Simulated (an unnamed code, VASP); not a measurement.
# Cross-check of CuI between VASP and the unnamed code, part 2 of 3

Wanted: the spread between two codes on one cell, functional and k mesh.

VASP 6.6.1 and the unnamed code.

So far: The structure; the unnamed code: zone-centre phonons, LDA.

The database entry behind the starting cell differs from later determinations by our own check (about 0.4 % short), so it need not match the best structure at ambient conditions.

## (3) VASP: zone-centre phonons, LDA

Level of this step: LDA; plane waves and PAW (I, Cu) (VASP).

The same cell, functional (in two slightly different forms) and mesh now go to VASP, with its own data sets and cutoff.

Lines of VASP's logs that name or quote its potential files are left out.

Input file INCAR:

```
SYSTEM = CuI
PREC = Accurate
ENCUT = 450
EDIFF = 1E-08
NELM = 100
ISMEAR = 0
SIGMA = 0.03
LREAL = .FALSE.
ALGO = Normal
GGA = CA
NBANDS = 15
LASPH = .TRUE.
LORBIT = 11
LWAVE = .FALSE.
LCHARG = .FALSE.
KPAR = 4
IBRION = 8
LEPSILON = .TRUE.
LPEAD = .TRUE.
ISIF = 2
```

Input file POSCAR:

```
CuI
1.0
    0.0000000000      3.0160000000      3.0160000000
    3.0160000000      0.0000000000      3.0160000000
    3.0160000000      3.0160000000      0.0000000000
I Cu
1 1
Direct
    0.0000000000      0.0000000000      0.0000000000
    0.7500000000      0.7500000000      0.7500000000
```

Input file KPOINTS:

```
Automatic mesh
0
Gamma
10 10 10
0 0 0
```

Potentials, in the order of the species: I and Cu (LDA family, release 64).

Launch:

```
$ mpirun -np 4 vasp_std
```

Numbers of over 12 decimals in the logs are rounded to 6 here.

The log of the run:

```text
[banner, memory and clock lines left out]
running    4 mpi-ranks, on    1 nodes
 distrk:  each k-point on    1 cores,    4 groups
 distr:  one band on    1 cores,    1 groups

 POSCAR found type information on POSCAR I Cu
 POSCAR found :  2 types and       2 ions
 LDA part: xc-table for (Slater(with rela. corr.)+CA(PZ))
 , standard interpolation
 POSCAR, INCAR and KPOINTS ok, starting setup
 FFT: planning ... GRIDC
 FFT: planning ... GRID_SOFT
 FFT: planning ... GRID
 WAVECAR not read
 entering main loop
       N       E                     dE             d eps       ncg     rms          rms(c)
DAV:   1     0.893509801595E+02    0.89351E+02   -0.67390E+03  1410   0.113E+03
DAV:   2    -0.132496074929E+01   -0.90676E+02   -0.82955E+02  1445   0.227E+02
DAV:   3    -0.704668635771E+01   -0.57217E+01   -0.56315E+01  1950   0.622E+01
DAV:   4    -0.720323423292E+01   -0.15655E+00   -0.15648E+00  1600   0.982E+00
DAV:   5    -0.721174892222E+01   -0.85147E-02   -0.85144E-02  2218   0.257E+00    0.573E+00
DAV:   6    -0.712161938035E+01    0.90130E-01   -0.34168E+00  1460   0.520E+01    0.359E+00
DAV:   7    -0.694525390562E+01    0.17637E+00   -0.80708E-01  1557   0.317E+01    0.172E+00
DAV:   8    -0.694318475176E+01    0.20692E-02   -0.45539E-02  2189   0.333E+00    0.494E-01
DAV:   9    -0.694011032522E+01    0.30744E-02   -0.82984E-03  1747   0.277E+00    0.258E-01
DAV:  10    -0.694009037410E+01    0.19951E-04   -0.52064E-04  2297   0.172E-01    0.170E-01
DAV:  11    -0.693993397208E+01    0.15640E-03   -0.90270E-04  1809   0.100E+00    0.336E-02
DAV:  12    -0.693993648013E+01   -0.25080E-05   -0.10024E-04  2025   0.135E-01    0.396E-02
DAV:  13    -0.693993522212E+01    0.12580E-05   -0.24296E-06  2290   0.160E-02    0.234E-02
DAV:  14    -0.693993374298E+01    0.14791E-05   -0.29592E-06  2219   0.440E-02    0.562E-03
DAV:  15    -0.693993371791E+01    0.25070E-07   -0.63321E-07  2255   0.104E-02    0.468E-03
DAV:  16    -0.693993368886E+01    0.29046E-07   -0.88252E-08  1919   0.936E-03    0.224E-04
DAV:  17    -0.693993368962E+01   -0.75875E-09   -0.67950E-09   950   0.114E-03
   1 F= -.69399337E+01 E0= -.69399337E+01  d E =-.303613E-23
 Linear response reoptimize wavefunctions to high precision
DAV:   1    -0.693993368933E+01    0.28808E-09   -0.66678E-09  1732   0.221E-03
DAV:   2    -0.693993368932E+01    0.10914E-10   -0.20544E-10   922   0.111E-04
 Linear response to external field (no local field effect), progress :
  Direction:   1
       N       E                     dE             d eps       ncg     rms          rms(c)
RMM:   1    -0.439953397403E+00   -0.43995E+00    0.71677E-01   861   0.198E+01
RMM:   2    -0.971860397328E+00   -0.53191E+00    0.14514E-01  1168   0.277E+00
RMM:   3    -0.100498680742E+01   -0.33126E-01    0.14847E-03  1234   0.117E+00
RMM:   4    -0.100871735861E+01   -0.37306E-02   -0.22877E-03  1345   0.423E-01
RMM:   5    -0.100911031740E+01   -0.39296E-03   -0.55763E-04  1308   0.124E-01
RMM:   6    -0.100912049487E+01   -0.10177E-04   -0.40072E-05  1300   0.396E-02
RMM:   7    -0.100912168134E+01   -0.11865E-05   -0.58486E-06  1342   0.141E-02
RMM:   8    -0.100912186102E+01   -0.17968E-06   -0.85235E-07  1252   0.529E-03
RMM:   9    -0.100912187179E+01   -0.10770E-07    0.51711E-08  1181   0.182E-03
RMM:  10    -0.100912188903E+01   -0.17242E-07    0.20291E-08   960   0.631E-04
RMM:  11    -0.100912189297E+01   -0.39377E-08   -0.31829E-09   617   0.266E-04
 change of polarisation eV/A/(eV/A) component  1 :     2.018     0.838     0.240
 dielectric tensor                  component  1 :     7.656     2.763     0.791
 Linear response to external field (no local field effect), progress :
  Direction:   2
       N       E                     dE             d eps       ncg     rms          rms(c)
RMM:   1    -0.471188419250E+00   -0.47119E+00    0.93111E-01   859   0.196E+01
RMM:   2    -0.106015841992E+01   -0.58897E+00    0.15915E-01  1184   0.285E+00
RMM:   3    -0.109656026099E+01   -0.36402E-01   -0.18674E-03  1246   0.121E+00
RMM:   4    -0.110067025953E+01   -0.41100E-02   -0.20091E-03  1342   0.412E-01
RMM:   5    -0.110108979281E+01   -0.41953E-03   -0.63194E-04  1312   0.127E-01
RMM:   6    -0.110110204447E+01   -0.12252E-04   -0.44659E-05  1298   0.396E-02
RMM:   7    -0.110110330624E+01   -0.12618E-05   -0.51272E-06  1342   0.143E-02
RMM:   8    -0.110110358851E+01   -0.28227E-06   -0.71404E-07  1259   0.513E-03
RMM:   9    -0.110110361969E+01   -0.31188E-07    0.12448E-08  1172   0.163E-03
RMM:  10    -0.110110363710E+01   -0.17402E-07   -0.46611E-08   978   0.576E-04
RMM:  11    -0.110110363827E+01   -0.11716E-08   -0.46562E-08   656   0.234E-04
 change of polarisation eV/A/(eV/A) component  2 :     0.838     2.202    -0.361
 dielectric tensor                  component  2 :     2.763     8.263    -1.190
 Linear response to external field (no local field effect), progress :
  Direction:   3
       N       E                     dE             d eps       ncg     rms          rms(c)
RMM:   1    -0.301730699042E+00   -0.30173E+00    0.27349E-01   860   0.167E+01
RMM:   2    -0.592912557211E+00   -0.29118E+00    0.69261E-02  1132   0.227E+00
RMM:   3    -0.612433457214E+00   -0.19521E-01   -0.76216E-03  1239   0.864E-01
RMM:   4    -0.613744622038E+00   -0.13112E-02   -0.18650E-03  1344   0.285E-01
[...]
N       E                     dE             d eps       ncg     rms          rms(c)
RMM:   1    -0.403605613350E+00   -0.40361E+00    0.64654E-01  3099   0.187E+01
RMM:   2    -0.874876422530E+00   -0.47127E+00    0.12313E-01  4196   0.264E+00    0.136E+00
RMM:   3    -0.858609192659E+00    0.16267E-01   -0.24285E-02  7963   0.158E+00    0.801E-01
RMM:   4    -0.872937159487E+00   -0.14328E-01   -0.48025E-02  9568   0.127E+00    0.170E-01
RMM:   5    -0.875184347317E+00   -0.22472E-02   -0.25651E-03  8566   0.334E-01    0.805E-02
RMM:   6    -0.880200496139E+00   -0.50161E-02   -0.40440E-04  8880   0.150E-01    0.252E-02
RMM:   7    -0.879869287468E+00    0.33121E-03   -0.16890E-05  8665   0.520E-02    0.227E-02
RMM:   8    -0.880186344289E+00   -0.31706E-03   -0.30114E-05  8215   0.290E-02    0.116E-02
RMM:   9    -0.880331689751E+00   -0.14535E-03    0.32364E-05  8608   0.147E-02    0.798E-03
RMM:  10    -0.880315513360E+00    0.16176E-04   -0.11044E-06  9531   0.571E-03    0.176E-03
RMM:  11    -0.880320595458E+00   -0.50821E-05    0.11234E-06  9089   0.180E-03    0.664E-04
RMM:  12    -0.880325920389E+00   -0.53249E-05    0.51727E-10  9303   0.657E-04    0.286E-04
RMM:  13    -0.880327096109E+00   -0.11757E-05   -0.20134E-07  9007   0.290E-04    0.677E-05
RMM:  14    -0.880328522965E+00   -0.14269E-05    0.25829E-07  7888   0.156E-04    0.152E-05
RMM:  15    -0.880328645108E+00   -0.12214E-06   -0.86779E-08  5509   0.105E-04    0.393E-06
 change of polarisation eV/A/(eV/A) component  2 :     0.294     1.678     0.138
 dielectric tensor                  component  2 :     0.971     6.535     0.455
 Linear response to external field, progress :
  Direction:   3
       N       E                     dE             d eps       ncg     rms          rms(c)
RMM:   1    -0.405421473767E+00   -0.40542E+00    0.62845E-01  3097   0.187E+01
RMM:   2    -0.874873714624E+00   -0.46945E+00    0.12344E-01  4196   0.264E+00    0.136E+00
RMM:   3    -0.858607324112E+00    0.16266E-01   -0.24259E-02  7959   0.158E+00    0.801E-01
RMM:   4    -0.872922376751E+00   -0.14315E-01   -0.47890E-02  9571   0.127E+00    0.169E-01
RMM:   5    -0.875194765741E+00   -0.22724E-02   -0.25765E-03  8565   0.335E-01    0.806E-02
RMM:   6    -0.880192038703E+00   -0.49973E-02   -0.41282E-04  8858   0.153E-01    0.253E-02
RMM:   7    -0.879938979245E+00    0.25306E-03    0.62258E-05  8307   0.594E-02    0.247E-02
RMM:   8    -0.880086822238E+00   -0.14784E-03   -0.37650E-05  8125   0.335E-02    0.132E-02
RMM:   9    -0.880335576916E+00   -0.24875E-03   -0.39388E-06  9523   0.151E-02    0.672E-03
RMM:  10    -0.880326964044E+00    0.86129E-05    0.21306E-06  9241   0.415E-03    0.165E-03
RMM:  11    -0.880321169678E+00    0.57944E-05   -0.27210E-07  8934   0.177E-03    0.626E-04
RMM:  12    -0.880327137909E+00   -0.59682E-05    0.10812E-07  9341   0.707E-04    0.237E-04
RMM:  13    -0.880328096996E+00   -0.95909E-06    0.50983E-08  8981   0.301E-04    0.809E-05
RMM:  14    -0.880329458396E+00   -0.13614E-05    0.52803E-08  7625   0.157E-04    0.148E-05
RMM:  15    -0.880329470062E+00   -0.11666E-07    0.74658E-08  5588   0.107E-04    0.101E-05
RMM:  16    -0.880329516404E+00   -0.46342E-07   -0.94446E-09  4588   0.956E-05    0.242E-06
 change of polarisation eV/A/(eV/A) component  3 :     0.236     0.271     1.678
 dielectric tensor                  component  3 :     0.778     0.892     6.535
 Linear response DOF=           2
 Linear response progress:
  Degree of freedom:   1/  2
       N       E                     dE             d eps       ncg     rms          rms(c)
RMM:   1    -0.782270166197E-01   -0.78227E-01    0.81124E-02 11780   0.215E+00
RMM:   2    -0.784632056832E-01   -0.23619E-03   -0.62126E-03  7995   0.890E-01    0.103E-01
RMM:   3    -0.789761951442E-01   -0.51299E-03   -0.21711E-03  8980   0.303E-01    0.474E-02
RMM:   4    -0.790188086988E-01   -0.42614E-04   -0.18707E-04  9027   0.893E-02    0.457E-02
RMM:   5    -0.790602251909E-01   -0.41416E-04   -0.24554E-05  8852   0.346E-02    0.444E-03
RMM:   6    -0.790489263211E-01    0.11299E-04   -0.25012E-06  8893   0.103E-02    0.130E-03
RMM:   7    -0.790390378558E-01    0.98885E-05   -0.35290E-07  9214   0.391E-03    0.636E-04
RMM:   8    -0.790362073034E-01    0.28306E-05   -0.56764E-08  9240   0.134E-03    0.562E-04
RMM:   9    -0.790364369297E-01   -0.22963E-06   -0.20837E-08  9362   0.522E-04    0.275E-04
RMM:  10    -0.790363095000E-01    0.12743E-06   -0.84614E-09  9090   0.227E-04    0.762E-05
RMM:  11    -0.790361512861E-01    0.15821E-06   -0.57285E-09  8836   0.124E-04    0.836E-05
RMM:  12    -0.790361532619E-01   -0.19757E-08   -0.23683E-09  9201   0.725E-05    0.203E-05
 first order change of Fermi-energy   0.28781E-03
 force on displaced ion       1 direction 1 :  -2.311   0.000   0.000
 Born effective charge ion    1 direction 1 :  -1.095   0.000   0.000
 Linear response progress:
  Degree of freedom:   2/  2
       N       E                     dE             d eps       ncg     rms          rms(c)
RMM:   1    -0.247122268466E+00   -0.24712E+00   -0.12399E-01  7388   0.479E+00
RMM:   2    -0.247361333906E+00   -0.23907E-03   -0.78544E-03  7185   0.972E-01    0.758E-02
RMM:   3    -0.247640121866E+00   -0.27879E-03   -0.86192E-04  8015   0.229E-01    0.431E-02
RMM:   4    -0.247865156988E+00   -0.22504E-03   -0.67709E-05  8462   0.646E-02    0.401E-03
RMM:   5    -0.247880526169E+00   -0.15369E-04   -0.47027E-06  8579   0.174E-02    0.343E-03
RMM:   6    -0.247877897348E+00    0.26288E-05   -0.54410E-07  8685   0.620E-03    0.129E-03
RMM:   7    -0.247882044231E+00   -0.41469E-05   -0.10137E-07  8740   0.268E-03    0.812E-04
RMM:   8    -0.247880634884E+00    0.14093E-05   -0.17186E-08  8611   0.936E-04    0.340E-04
RMM:   9    -0.247880031109E+00    0.60378E-06   -0.50393E-09  8814   0.402E-04    0.123E-04
RMM:  10    -0.247880072152E+00   -0.41044E-07   -0.37142E-09  8262   0.183E-04    0.280E-05
RMM:  11    -0.247880174173E+00   -0.10202E-06   -0.43044E-09  8741   0.102E-04    0.114E-05
RMM:  12    -0.247880190146E+00   -0.15973E-07   -0.44193E-09  9016   0.685E-05    0.257E-06
RMM:  13    -0.247880203890E+00   -0.13744E-07   -0.49670E-09  8666   0.583E-05    0.130E-06
RMM:  14    -0.247880206719E+00   -0.28290E-08   -0.46394E-09  8000   0.569E-05    0.371E-07
 first order change of Fermi-energy  -0.49510E-04
 force on displaced ion       2 direction 1 :  -2.346   0.000   0.000
 Born effective charge ion    2 direction 1 :   1.094   0.000   0.000
 Born effective charges drift removed
 Linear response finished
```

OUTCAR, selected parts (step 3):

```text
ion  position               nearest neighbor table
   1  0.000  0.000  0.000-   2 2.61   2 2.61   2 2.61   2 2.61
   2  0.750  0.750  0.750-   1 2.61   1 2.61   1 2.61   1 2.61

  LATTYP: Found a face centered cubic cell.
 ALAT       =     6.0320000000

 Subroutine GETGRP returns: Found 24 space group operations
 (whereof 24 operations were pure point group operations)

The static configuration has the point symmetry T_d .

 Found     47 irreducible k-points:

   k-points           NKPTS =     47   k-points in BZ     NKDIM =     47   number of bands    NBANDS=     15

   dimension x,y,z NGX =    30 NGY =   30 NGZ =   30
   dimension x,y,z NGXF=    60 NGYF=   60 NGZF=   60

   ENCUT  =  450.0 eV  33.07 Ry    5.75 a.u.   7.38  7.38  7.38*2*pi/ulx,y,z

   NELECT =      18.0000    total number of electrons

 k-points in reciprocal lattice and weights: Automatic mesh
   0.00000000  0.00000000  0.00000000       0.001
   0.10000000  0.00000000  0.00000000       0.008
   0.20000000  0.00000000  0.00000000       0.008
   0.30000000  0.00000000  0.00000000       0.008
   0.40000000  0.00000000  0.00000000       0.008
   0.50000000  0.00000000  0.00000000       0.004
   0.10000000  0.10000000  0.00000000       0.006
   0.20000000  0.10000000  0.00000000       0.024
   0.30000000  0.10000000  0.00000000       0.024
[...]
-0.30000000  0.40000000  0.20000000       0.024
  -0.30000000  0.50000000  0.20000000       0.012

 average (electrostatic) potential at core
       1 -92.8981       2 -66.7163

  Total       -1.3559131     -1.3559131     -1.3559131      0.0000000      0.0000000      0.0000000
  in kB      -39.5930023    -39.5930023    -39.5930023      0.0000000      0.0000000      0.0000000
  external PRESSURE =     -39.5930023 kB  Pullay stress =       0.0000000 kB

  energy-cutoff  :      450.00
  volume of cell :       54.87
      direct lattice vectors                 reciprocal lattice vectors
     0.000000000  3.016000000  3.016000000    -0.165782493  0.165782493  0.165782493
     3.016000000  0.000000000  3.016000000     0.165782493 -0.165782493  0.165782493
     3.016000000  3.016000000  0.000000000     0.165782493  0.165782493 -0.165782493

 POSITION                                       TOTAL-FORCE (eV/Angst)
 -----------------------------------------------------------------------------------
      0.00000      0.00000      0.00000         0.000000      0.000000      0.000000
      4.52400      4.52400      4.52400        -0.000000     -0.000000     -0.000000
 -----------------------------------------------------------------------------------
    total drift:                               -0.000000     -0.000000     -0.000000

 MACROSCOPIC STATIC DIELECTRIC TENSOR (including local field effects in DFT)
 ------------------------------------------------------
           6.534571     0.000000    -0.000000
           0.000000     6.534571     0.000000
          -0.000000    -0.000000     6.534571
 ------------------------------------------------------

 PIEZOELECTRIC TENSOR (including local field effects)  for field in x, y, z        (C/m^2)
          XX          YY          ZZ          XY          YZ          ZX
  --------------------------------------------------------------------------------
  x     0.00000    -0.00000     0.00000     0.00000    -0.34175     0.00000
  y     0.00000    -0.00000    -0.00000     0.00000    -0.00000    -0.34175
  z    -0.00000     0.00000     0.00000    -0.34175     0.00000     0.00000

 BORN EFFECTIVE CHARGES (including local field effects) (in |e|, cummulative output)
 ---------------------------------------------------------------------------------
 ion    1
    1    -1.09459     0.00000     0.00000
    2     0.00000    -1.09459    -0.00000
    3     0.00000    -0.00000    -1.09459
 ion    2
    1     1.09459    -0.00000    -0.00000
    2    -0.00000     1.09459     0.00000
    3     0.00000     0.00000     1.09459

 Eigenvectors and eigenvalues of the dynamical matrix
 ----------------------------------------------------

   1 f  =    3.670701 THz    23.063691 2PiTHz  122.441389 cm-1    15.180791 meV
             X         Y         Z           dx          dy          dz
      0.000000  0.000000  0.000000     0.574799   -0.000000    0.000000
      4.524000  4.524000  4.524000    -0.818295    0.000000    0.000000

   2 f  =    3.670701 THz    23.063691 2PiTHz  122.441389 cm-1    15.180791 meV
             X         Y         Z           dx          dy          dz
      0.000000  0.000000  0.000000    -0.000000   -0.574799   -0.000000
      4.524000  4.524000  4.524000     0.000000    0.818295   -0.000000

   3 f  =    3.670701 THz    23.063691 2PiTHz  122.441389 cm-1    15.180791 meV
             X         Y         Z           dx          dy          dz
      0.000000  0.000000  0.000000     0.000000    0.000000   -0.574799
      4.524000  4.524000  4.524000     0.000000    0.000000    0.818295

   4 f/i=    0.012740 THz     0.080047 2PiTHz    0.424958 cm-1     0.052688 meV
             X         Y         Z           dx          dy          dz
      0.000000  0.000000  0.000000    -0.777579    0.039422   -0.251839
      4.524000  4.524000  4.524000    -0.546198    0.027691   -0.176901

   5 f/i=    0.012740 THz     0.080047 2PiTHz    0.424958 cm-1     0.052688 meV
             X         Y         Z           dx          dy          dz
      0.000000  0.000000  0.000000    -0.033540   -0.817244   -0.024368
      4.524000  4.524000  4.524000    -0.023560   -0.574060   -0.017117

   6 f/i=    0.012740 THz     0.080047 2PiTHz    0.424958 cm-1     0.052688 meV
             X         Y         Z           dx          dy          dz
      0.000000  0.000000  0.000000    -0.252690   -0.012833    0.778196
      4.524000  4.524000  4.524000    -0.177498   -0.009014    0.546632

 MACROSCOPIC STATIC DIELECTRIC TENSOR IONIC CONTRIBUTION
 ------------------------------------------------------
           1.696774    -0.000000    -0.000000
          -0.000000     1.696774    -0.000000
          -0.000000    -0.000000     1.696774
 ------------------------------------------------------

 ELASTIC MODULI CONTR FROM IONIC RELAXATION (kBar)
 Direction    XX          YY          ZZ          XY          YZ          ZX
 --------------------------------------------------------------------------------
 XX          -0.0000     -0.0000      0.0000      0.0000     -0.0000      0.0000
 YY          -0.0000     -0.0000     -0.0000      0.0000      0.0000      0.0000
 ZZ           0.0000     -0.0000     -0.0000     -0.0000      0.0000      0.0000
 XY           0.0000      0.0000     -0.0000    -69.3494     -0.0000      0.0000
 YZ          -0.0000      0.0000      0.0000     -0.0000    -69.3494      0.0000
 ZX           0.0000      0.0000      0.0000      0.0000      0.0000    -69.3494
 --------------------------------------------------------------------------------

 PIEZOELECTRIC TENSOR IONIC CONTR  for field in x, y, z        (C/m^2)
          XX          YY          ZZ          XY          YZ          ZX
  --------------------------------------------------------------------------------
  x     0.00000    -0.00000    -0.00000     0.00000     0.32278    -0.00000
  y    -0.00000    -0.00000    -0.00000    -0.00000    -0.00000     0.32278
  z    -0.00000    -0.00000     0.00000     0.32278    -0.00000    -0.00000
```

## (4) Comparison

Known differences besides the PAW data sets themselves: the two LDA forms differ slightly; the data sets hold 36 valence electrons in the unnamed code (default PAW (the set named soft_2) files) and 18 in VASP; the cutoff is 420 eV in the unnamed code and 450 eV in VASP; the unnamed code makes its cores anew for this functional, VASP keeps those of its LDA data sets. Total energies have different zeros and are not compared.

The two programs side by side:

```
                                     quantity  unnamed  VASP  difference
                                        ε∞ xx    6.70   6.53     +2.49 %
                                        ε∞ yy    6.70   6.53     +2.49 %
                                        ε∞ zz    6.70   6.53     +2.49 %
 Born charge of I1 (mean of the diagonal) (e)   -1.10  -1.09       -0.01
Born charge of Cu2 (mean of the diagonal) (e)    1.10   1.09       +0.01
                           mode 4 to 6 (cm⁻¹)   121.1  122.4     -1.07 %
```

(Continued in part 3 of 3.)

[Lines on the potential files, build, host, timing and source positions are cut from VASP's logs without a mark.]

[Logs are printed without paths, hosts, clocks, repeated set-up lines and the standing remarks that a program may print on its own settings, such as how far it seeks lower states.]

[Hosts, paths, dates, database ids (printed as entryN), source tags and the programs' standing remarks are cut or masked in the printed files.]
